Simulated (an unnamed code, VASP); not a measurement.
# SbAs: VASP beside the unnamed code

```
Sb As
1.0
     2.01275    1.16206    3.61233
    -2.01275    1.16206    3.61233
     0.00000   -2.32412    3.61233
Sb As
1 1
Direct
  0.50000 0.50000 0.50000
  0.00000 0.00000 0.00000
```

Alike in both runs: task single point; functional PBE; k mesh 10 × 10 × 10; occupations fermi-dirac, width 0.05 eV; no spin polarisation.

```csv
,VASP,unnamed code
version,VASP 6.6.1,unnamed code
potentials or method,"VASP PAW PBE potentials, release 64 (Sb, As), cutoff 520 eV","all-electron LAPW, scalar-relativistic"
```

|  | VASP | unnamed code | unnamed code less VASP |
| --- | --- | --- | --- |
| pressure (GPa) | -1.1 | -1.1 | +0.04 |
| largest component of the traceless stress (GPa) | 2.82 | 2.83 | +0.008 |

The unnamed code ran all-electron here, so the differences hold the error of VASP's frozen core and of both bases.

The runs have no spin-orbit coupling, so splittings on Sb are missing.
